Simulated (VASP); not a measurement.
# BaTiO3: NMR shieldings, part 4 of 5

Wanted: the shieldings and field gradients at the nuclei of BaTiO3. The cell has space group Pm-3m. The start is a cell from a database of measured crystal structures.

VASP 6.6.1, plane waves and PAW; the level of theory is named at each step.

Still holding for the runs below: This run has no spin polarisation, although Ti can carry a moment.

So far. Step 2 (Ground state): The cell has a gap of 1.85 eV on this mesh and a pressure of +3.4 GPa, which holds the misfit of the given cell and coordinates with this functional, and any error of cutoff, mesh and data sets. Spin-orbit coupling is left out, which can shift or reorder these edges.

## (4) Another functional, PAW release LDA 64

This step: chemical shifts by linear response (GIPAW), LDA, no spin polarisation; plane waves and PAW (Ba_sv, Ti_sv, O) (VASP 6.6.1).

The functional is changed, to see how much the shieldings depend on it.

The input, INCAR:

```
SYSTEM = BaTiO3
PREC = Accurate
ENCUT = 560
EDIFF = 1E-09
NELM = 100
ISMEAR = 0
SIGMA = 0.01
LREAL = .FALSE.
ALGO = Normal
GGA = CA
NBANDS = 26
LWAVE = .FALSE.
LCHARG = .FALSE.
KPAR = 2
LCHIMAG = .TRUE.
LEFG = .TRUE.
DQ = 0.001
ICHIBARE = 1
LNMR_SYM_RED = .TRUE.
```

The input, POSCAR:

```
BaTiO3
1.0
    4.0060000000      0.0000000000      0.0000000000
    0.0000000000      4.0060000000      0.0000000000
    0.0000000000      0.0000000000      4.0060000000
Ba Ti O
1 1 3
Direct
    0.5000000000      0.5000000000      0.5000000000
    0.0000000000      0.0000000000      0.0000000000
    0.0000000000      0.0000000000      0.5000000000
    0.0000000000      0.5000000000      0.0000000000
    0.5000000000      0.0000000000      0.0000000000
```

The input, KPOINTS:

```
Automatic mesh
0
Gamma
10 10 10
0 0 0
```

The projector-augmented-wave data sets are Ba_sv, Ti_sv and O (LDA family, release 64).

The run is started by

```bash
> mpirun -np 2 vasp_std
```

Log:

```text
[banner, memory and clock lines left out]
running    2 mpi-ranks, on    1 nodes
 distrk:  each k-point on    1 cores,    2 groups
 distr:  one band on    1 cores,    1 groups

 POSCAR found type information on POSCAR BaTiO
 POSCAR found :  3 types and       5 ions
 LDA part: xc-table for (Slater(with rela. corr.)+CA(PZ))
 , standard interpolation
 POSCAR, INCAR and KPOINTS ok, starting setup
 FFT: planning ... GRIDC
 FFT: planning ... GRID_SOFT
 FFT: planning ... GRID
 WAVECAR not read
 entering main loop
       N       E                     dE             d eps       ncg     rms          rms(c)
DAV:   1     0.440251950231E+03    0.44025E+03   -0.21505E+04  2912   0.172E+03
DAV:   2    -0.944019251824E+01   -0.44969E+03   -0.43479E+03  3444   0.451E+02
DAV:   3    -0.526688964432E+02   -0.43229E+02   -0.42510E+02  3440   0.142E+02
DAV:   4    -0.547900956092E+02   -0.21212E+01   -0.21188E+01  4566   0.286E+01
DAV:   5    -0.548290716866E+02   -0.38976E-01   -0.38960E-01  3796   0.372E+00    0.224E+01
DAV:   6    -0.444952616355E+02    0.10334E+02   -0.66461E+01  4270   0.703E+01    0.102E+01
DAV:   7    -0.443237302988E+02    0.17153E+00   -0.11436E+01  3788   0.244E+01    0.642E+00
DAV:   8    -0.441062053468E+02    0.21752E+00   -0.10092E+00  3702   0.901E+00    0.277E+00
DAV:   9    -0.441194476844E+02   -0.13242E-01   -0.26023E-01  4060   0.347E+00    0.126E+00
DAV:  10    -0.441010752055E+02    0.18372E-01   -0.88828E-02  3644   0.323E+00    0.372E-01
DAV:  11    -0.441003001642E+02    0.77504E-03   -0.45479E-03  4152   0.506E-01    0.565E-02
DAV:  12    -0.441003346277E+02   -0.34463E-04   -0.38106E-04  3386   0.139E-01    0.619E-02
DAV:  13    -0.441002691345E+02    0.65493E-04   -0.24293E-04  3678   0.159E-01    0.188E-02
DAV:  14    -0.441002703049E+02   -0.11704E-05   -0.21116E-05  3690   0.438E-02    0.897E-03
DAV:  15    -0.441002689775E+02    0.13274E-05   -0.96943E-06  4050   0.308E-02    0.321E-03
DAV:  16    -0.441002688045E+02    0.17301E-06   -0.77576E-07  3712   0.864E-03    0.476E-04
DAV:  17    -0.441002688083E+02   -0.38181E-08   -0.59441E-08  4196   0.185E-03    0.496E-04
DAV:  18    -0.441002688060E+02    0.22465E-08   -0.13353E-08  3700   0.120E-03    0.146E-04
DAV:  19    -0.441002688061E+02   -0.84583E-10   -0.41997E-10  1984   0.183E-04
ion   1
     0.0000000     0.0000000    -0.0000000     0.0000000    -0.0000000    -0.0000000
     0.0000600     0.0000000    -0.0000000     0.0000000    -0.0000000    -0.0000000
     0.0000826     0.0000000    -0.0000000     0.0000000    -0.0000000    -0.0000000
     0.0001137     0.0000000    -0.0000000     0.0000000    -0.0000000    -0.0000000
     0.0001566     0.0000000    -0.0000000     0.0000000    -0.0000000    -0.0000000

     0.0000000     0.0000000    -0.0000000     0.0000000    -0.0000000    -0.0000000
     0.0000600     0.0000000    -0.0000000     0.0000000    -0.0000000    -0.0000000
     0.0000826     0.0000000    -0.0000000     0.0000000    -0.0000000    -0.0000000
     0.0001137     0.0000000    -0.0000000     0.0000000    -0.0000000    -0.0000000
     0.0001566     0.0000000    -0.0000000     0.0000000    -0.0000000    -0.0000000

ion   2
     0.0000000    -0.0000000    -0.0000000     0.0000000     0.0000000     0.0000000
     0.0000422    -0.0000000    -0.0000000     0.0000000     0.0000000     0.0000000
     0.0000581    -0.0000000    -0.0000000     0.0000000     0.0000000     0.0000000
     0.0000800    -0.0000000    -0.0000000     0.0000000     0.0000000     0.0000000
     0.0001102    -0.0000000    -0.0000000     0.0000000     0.0000000     0.0000000

     0.0000000    -0.0000000    -0.0000000     0.0000000     0.0000000     0.0000000
     0.0000422    -0.0000000    -0.0000000     0.0000000     0.0000000     0.0000000
     0.0000581    -0.0000000    -0.0000000     0.0000000     0.0000000     0.0000000
     0.0000800    -0.0000000    -0.0000000     0.0000000     0.0000000     0.0000000
     0.0001102    -0.0000000    -0.0000000     0.0000000     0.0000000     0.0000000

ion   3
     0.0000000    -0.0000000    -0.0000000    -3.3141226    -0.0000000    -0.0000000
     0.0000293    -0.0000000    -0.0000000    -3.3141226    -0.0000000    -0.0000000
     0.0000403    -0.0000000    -0.0000000    -3.3141226    -0.0000000    -0.0000000
     0.0000555    -0.0000000    -0.0000000    -3.3141225    -0.0000000    -0.0000000
     0.0000765    -0.0000000    -0.0000000    -3.3141224    -0.0000000    -0.0000000

     0.0000000    -0.0000000    -0.0000000   -14.4567707    -0.0000000    -0.0000000
     0.0000293    -0.0000000    -0.0000000   -14.4567665    -0.0000000    -0.0000000
     0.0000403    -0.0000000    -0.0000000   -14.4567637    -0.0000000    -0.0000000
     0.0000555    -0.0000000    -0.0000000   -14.4567589    -0.0000000    -0.0000000
     0.0000765    -0.0000000    -0.0000000   -14.4567509    -0.0000000    -0.0000000

ion   4
     0.0000000    -0.0000000     0.0000000     1.6570613    -0.0000000     2.8701144
     0.0000293    -0.0000000     0.0000000     1.6570613    -0.0000000     2.8701144
     0.0000403    -0.0000000     0.0000000     1.6570613    -0.0000000     2.8701143
     0.0000555    -0.0000000     0.0000000     1.6570613    -0.0000000     2.8701143
     0.0000765    -0.0000000     0.0000000     1.6570612    -0.0000000     2.8701142

     0.0000000    -0.0000000     0.0000000     7.2283853    -0.0000000    12.5199307
     0.0000293    -0.0000000     0.0000000     7.2283833    -0.0000000    12.5199270
     0.0000403    -0.0000000     0.0000000     7.2283819    -0.0000000    12.5199246
     0.0000555    -0.0000000     0.0000000     7.2283795    -0.0000000    12.5199205
     0.0000765    -0.0000000     0.0000000     7.2283755    -0.0000000    12.5199135

ion   5
     0.0000000     0.0000000    -0.0000000     1.6570613     0.0000000    -2.8701144
     0.0000293     0.0000000    -0.0000000     1.6570613     0.0000000    -2.8701144
     0.0000403     0.0000000    -0.0000000     1.6570613     0.0000000    -2.8701143
     0.0000555     0.0000000    -0.0000000     1.6570613     0.0000000    -2.8701143
     0.0000765     0.0000000    -0.0000000     1.6570612     0.0000000    -2.8701142

     0.0000000     0.0000000    -0.0000000     7.2283853     0.0000000   -12.5199307
     0.0000293     0.0000000    -0.0000000     7.2283833     0.0000000   -12.5199270
     0.0000403     0.0000000    -0.0000000     7.2283819     0.0000000   -12.5199246
     0.0000555     0.0000000    -0.0000000     7.2283795     0.0000000   -12.5199205
     0.0000765     0.0000000    -0.0000000     7.2283755     0.0000000   -12.5199135

   1 F= -.44100269E+02 E0= -.44100269E+02  d E =-.788931E-53
DAV:   1    -0.409144842664E+03   -0.40914E+03    0.00000E+00     0   0.000E+00
[...]
RMM:  10    -0.142279174014E+03   -0.37076E-07   -0.12769E-07  4038   0.715E-04
RMM:  11    -0.142279174019E+03   -0.51649E-08   -0.18326E-08  3102   0.242E-04
RMM:  12    -0.142279174019E+03   -0.65211E-09   -0.20749E-09  2570   0.109E-04
BDIR= 3  IDIR= 1  IQ=  0
DAV:   1    -0.818289663955E+03   -0.81829E+03   -0.15529E-10  1816   0.932E-05
DAV:   2    -0.818289663955E+03   -0.34333E-10   -0.28733E-11  1740   0.453E-05
       N       E                     dE             d eps       ncg     rms
RMM:   1    -0.132097754792E+03   -0.13210E+03   -0.63335E+02  4082   0.200E+02
RMM:   2    -0.141469121623E+03   -0.93714E+01   -0.33189E+01  5338   0.200E+01
RMM:   3    -0.142164904760E+03   -0.69578E+00   -0.13827E+00  5436   0.471E+00
RMM:   4    -0.142207831179E+03   -0.42926E-01   -0.12075E-01  5576   0.113E+00
RMM:   5    -0.142210997697E+03   -0.31665E-02   -0.75730E-03  5471   0.285E-01
RMM:   6    -0.142211278628E+03   -0.28093E-03   -0.84312E-04  5594   0.845E-02
RMM:   7    -0.142211308948E+03   -0.30320E-04   -0.82938E-05  5391   0.242E-02
RMM:   8    -0.142211311917E+03   -0.29685E-05   -0.94139E-06  5131   0.733E-03
RMM:   9    -0.142211312245E+03   -0.32822E-06   -0.96281E-07  4746   0.214E-03
RMM:  10    -0.142211312281E+03   -0.36515E-07   -0.12209E-07  3931   0.714E-04
RMM:  11    -0.142211312286E+03   -0.50318E-08   -0.17667E-08  3028   0.242E-04
RMM:  12    -0.142211312287E+03   -0.63179E-09   -0.20024E-09  2501   0.108E-04
BDIR= 3  IDIR= 1  IQ=  1
DAV:   1    -0.818346505325E+03   -0.81835E+03   -0.35690E-02  3756   0.185E+00
DAV:   2    -0.818346798508E+03   -0.29318E-03   -0.29318E-03  3446   0.273E-01
DAV:   3    -0.818346805682E+03   -0.71742E-05   -0.71742E-05  4008   0.380E-02
DAV:   4    -0.818346805815E+03   -0.13348E-06   -0.13347E-06  3572   0.526E-03
DAV:   5    -0.818346805820E+03   -0.48549E-08   -0.48445E-08  3920   0.791E-04
DAV:   6    -0.818346805820E+03   -0.43769E-10   -0.46969E-10  2142   0.101E-04
       N       E                     dE             d eps       ncg     rms
RMM:   1    -0.132056743867E+03   -0.13206E+03   -0.63314E+02  4080   0.200E+02
RMM:   2    -0.141401586256E+03   -0.93448E+01   -0.33020E+01  5338   0.200E+01
RMM:   3    -0.142097542894E+03   -0.69596E+00   -0.13833E+00  5451   0.471E+00
RMM:   4    -0.142140374849E+03   -0.42832E-01   -0.11992E-01  5603   0.113E+00
RMM:   5    -0.142143566675E+03   -0.31918E-02   -0.76061E-03  5519   0.286E-01
RMM:   6    -0.142143852327E+03   -0.28565E-03   -0.85443E-04  5645   0.848E-02
RMM:   7    -0.142143882838E+03   -0.30512E-04   -0.83744E-05  5481   0.242E-02
RMM:   8    -0.142143885755E+03   -0.29168E-05   -0.90712E-06  5233   0.729E-03
RMM:   9    -0.142143886074E+03   -0.31901E-06   -0.94714E-07  4844   0.214E-03
RMM:  10    -0.142143886110E+03   -0.35984E-07   -0.12016E-07  4043   0.715E-04
RMM:  11    -0.142143886115E+03   -0.48732E-08   -0.17018E-08  3108   0.241E-04
RMM:  12    -0.142143886116E+03   -0.60763E-09   -0.19243E-09  2580   0.108E-04
BDIR= 3  IDIR= 2  IQ= -1
DAV:   1    -0.818235845991E+03   -0.81824E+03   -0.39075E-02  3630   0.184E+00
DAV:   2    -0.818236179137E+03   -0.33315E-03   -0.33315E-03  3524   0.282E-01
DAV:   3    -0.818236186807E+03   -0.76698E-05   -0.76698E-05  3954   0.414E-02
DAV:   4    -0.818236186981E+03   -0.17434E-06   -0.17431E-06  3736   0.598E-03
DAV:   5    -0.818236186985E+03   -0.39572E-08   -0.39869E-08  3952   0.833E-04
DAV:   6    -0.818236186985E+03   -0.19327E-10   -0.49299E-10  2380   0.106E-04
       N       E                     dE             d eps       ncg     rms
RMM:   1    -0.116427737198E+03   -0.11643E+03   -0.57160E+02  4070   0.195E+02
RMM:   2    -0.122734747935E+03   -0.63070E+01   -0.22889E+01  5235   0.170E+01
RMM:   3    -0.123233643015E+03   -0.49890E+00   -0.10009E+00  5407   0.402E+00
RMM:   4    -0.123263061014E+03   -0.29418E-01   -0.81195E-02  5488   0.924E-01
RMM:   5    -0.123265369541E+03   -0.23085E-02   -0.57089E-03  5539   0.249E-01
RMM:   6    -0.123265589420E+03   -0.21988E-03   -0.74502E-04  5577   0.704E-02
RMM:   7    -0.123265609733E+03   -0.20313E-04   -0.51218E-05  5506   0.186E-02
RMM:   8    -0.123265611500E+03   -0.17669E-05   -0.62808E-06  5312   0.564E-03
RMM:   9    -0.123265611721E+03   -0.22131E-06   -0.61080E-07  4746   0.166E-03
RMM:  10    -0.123265611745E+03   -0.23799E-07   -0.91468E-08  3832   0.575E-04
RMM:  11    -0.123265611749E+03   -0.36640E-08   -0.12090E-08  2864   0.204E-04
RMM:  12    -0.123265611749E+03   -0.40923E-09   -0.15194E-09  2439   0.962E-05
BDIR= 3  IDIR= 2  IQ=  0
DAV:   1    -0.818289663955E+03   -0.81829E+03   -0.15516E-10  1816   0.932E-05
DAV:   2    -0.818289663955E+03   -0.16371E-10   -0.28720E-11  1740   0.453E-05
       N       E                     dE             d eps       ncg     rms
RMM:   1    -0.116465389764E+03   -0.11647E+03   -0.57186E+02  4070   0.195E+02
RMM:   2    -0.122778741019E+03   -0.63134E+01   -0.22890E+01  5230   0.170E+01
RMM:   3    -0.123278460032E+03   -0.49972E+00   -0.99959E-01  5391   0.402E+00
RMM:   4    -0.123307897190E+03   -0.29437E-01   -0.81303E-02  5452   0.924E-01
RMM:   5    -0.123310196592E+03   -0.22994E-02   -0.56767E-03  5470   0.248E-01
RMM:   6    -0.123310415412E+03   -0.21882E-03   -0.73976E-04  5508   0.701E-02
RMM:   7    -0.123310435495E+03   -0.20084E-04   -0.50678E-05  5373   0.185E-02
RMM:   8    -0.123310437233E+03   -0.17376E-05   -0.61221E-06  5138   0.557E-03
RMM:   9    -0.123310437447E+03   -0.21440E-06   -0.58859E-07  4591   0.164E-03
RMM:  10    -0.123310437470E+03   -0.23011E-07   -0.88764E-08  3654   0.566E-04
RMM:  11    -0.123310437474E+03   -0.35154E-08   -0.11406E-08  2769   0.201E-04
RMM:  12    -0.123310437474E+03   -0.39461E-09   -0.14697E-09  2331   0.957E-05
BDIR= 3  IDIR= 2  IQ=  1
DAV:   1    -0.818343014257E+03   -0.81834E+03   -0.39005E-02  3614   0.184E+00
DAV:   2    -0.818343350711E+03   -0.33645E-03   -0.33645E-03  3530   0.282E-01
DAV:   3    -0.818343357698E+03   -0.69879E-05   -0.69879E-05  3954   0.401E-02
DAV:   4    -0.818343357867E+03   -0.16840E-06   -0.16840E-06  3730   0.578E-03
DAV:   5    -0.818343357870E+03   -0.31228E-08   -0.31442E-08  3980   0.772E-04
DAV:   6    -0.818343357870E+03   -0.13529E-10   -0.37670E-10  2370   0.880E-05
       N       E                     dE             d eps       ncg     rms
RMM:   1    -0.116502816203E+03   -0.11650E+03   -0.57211E+02  4066   0.195E+02
RMM:   2    -0.122819459395E+03   -0.63166E+01   -0.22866E+01  5228   0.170E+01
RMM:   3    -0.123322094160E+03   -0.50263E+00   -0.10062E+00  5406   0.403E+00
RMM:   4    -0.123351624510E+03   -0.29530E-01   -0.80881E-02  5494   0.925E-01
RMM:   5    -0.123353951572E+03   -0.23271E-02   -0.57216E-03  5542   0.247E-01
RMM:   6    -0.123354172987E+03   -0.22142E-03   -0.74635E-04  5577   0.699E-02
RMM:   7    -0.123354193120E+03   -0.20133E-04   -0.50423E-05  5509   0.185E-02
RMM:   8    -0.123354194851E+03   -0.17311E-05   -0.61079E-06  5319   0.556E-03
RMM:   9    -0.123354195063E+03   -0.21121E-06   -0.57243E-07  4745   0.163E-03
RMM:  10    -0.123354195085E+03   -0.22844E-07   -0.87587E-08  3826   0.567E-04
RMM:  11    -0.123354195089E+03   -0.34286E-08   -0.11072E-08  2867   0.202E-04
RMM:  12    -0.123354195089E+03   -0.38435E-09   -0.14279E-09  2430   0.958E-05
       N       E                     dE             d eps       ncg     rms
RLQ:   1    -0.877275707590E+01   -0.87728E+01   -0.70590E+01  4431   0.487E+01
RLQ:   2    -0.945773869445E+01   -0.68498E+00   -0.15883E+00  5011   0.368E+00
RLQ:   3    -0.949812117339E+01   -0.40382E-01   -0.66382E-02  4924   0.656E-01
RLQ:   4    -0.949990785960E+01   -0.17867E-02   -0.42959E-03  5229   0.168E-01
RLQ:   5    -0.950006919979E+01   -0.16134E-03   -0.35670E-04  4970   0.424E-02
RLQ:   6    -0.950008177554E+01   -0.12576E-04   -0.34533E-05  4779   0.117E-02
RLQ:   7    -0.950008298934E+01   -0.12138E-05   -0.29483E-06  4299   0.312E-03
RLQ:   8    -0.950008307813E+01   -0.88796E-07   -0.21522E-07  3833   0.851E-04
RLQ:   9    -0.950008308527E+01   -0.71412E-08   -0.17540E-08  3044   0.240E-04
RLQ:  10    -0.950008308589E+01   -0.61698E-09   -0.21250E-09  2175   0.954E-05
```

Run time: 27 min. Hardware: 2 MPI ranks of AMD EPYC 7R43, shared host; peak memory 1.2 GiB; 54 min of CPU time.

(Continued in part 5 of 5.)

[Lines on the potential files, build, host, timing and source positions are cut from VASP's logs without a mark.]

[Logs are printed without paths, hosts, clocks, repeated set-up lines and the standing remarks that a program may print on its own settings, such as how far it seeks lower states.]

[Hosts, paths, dates, database ids (printed as entryN), source tags and the programs' standing remarks are cut or masked in the printed files.]
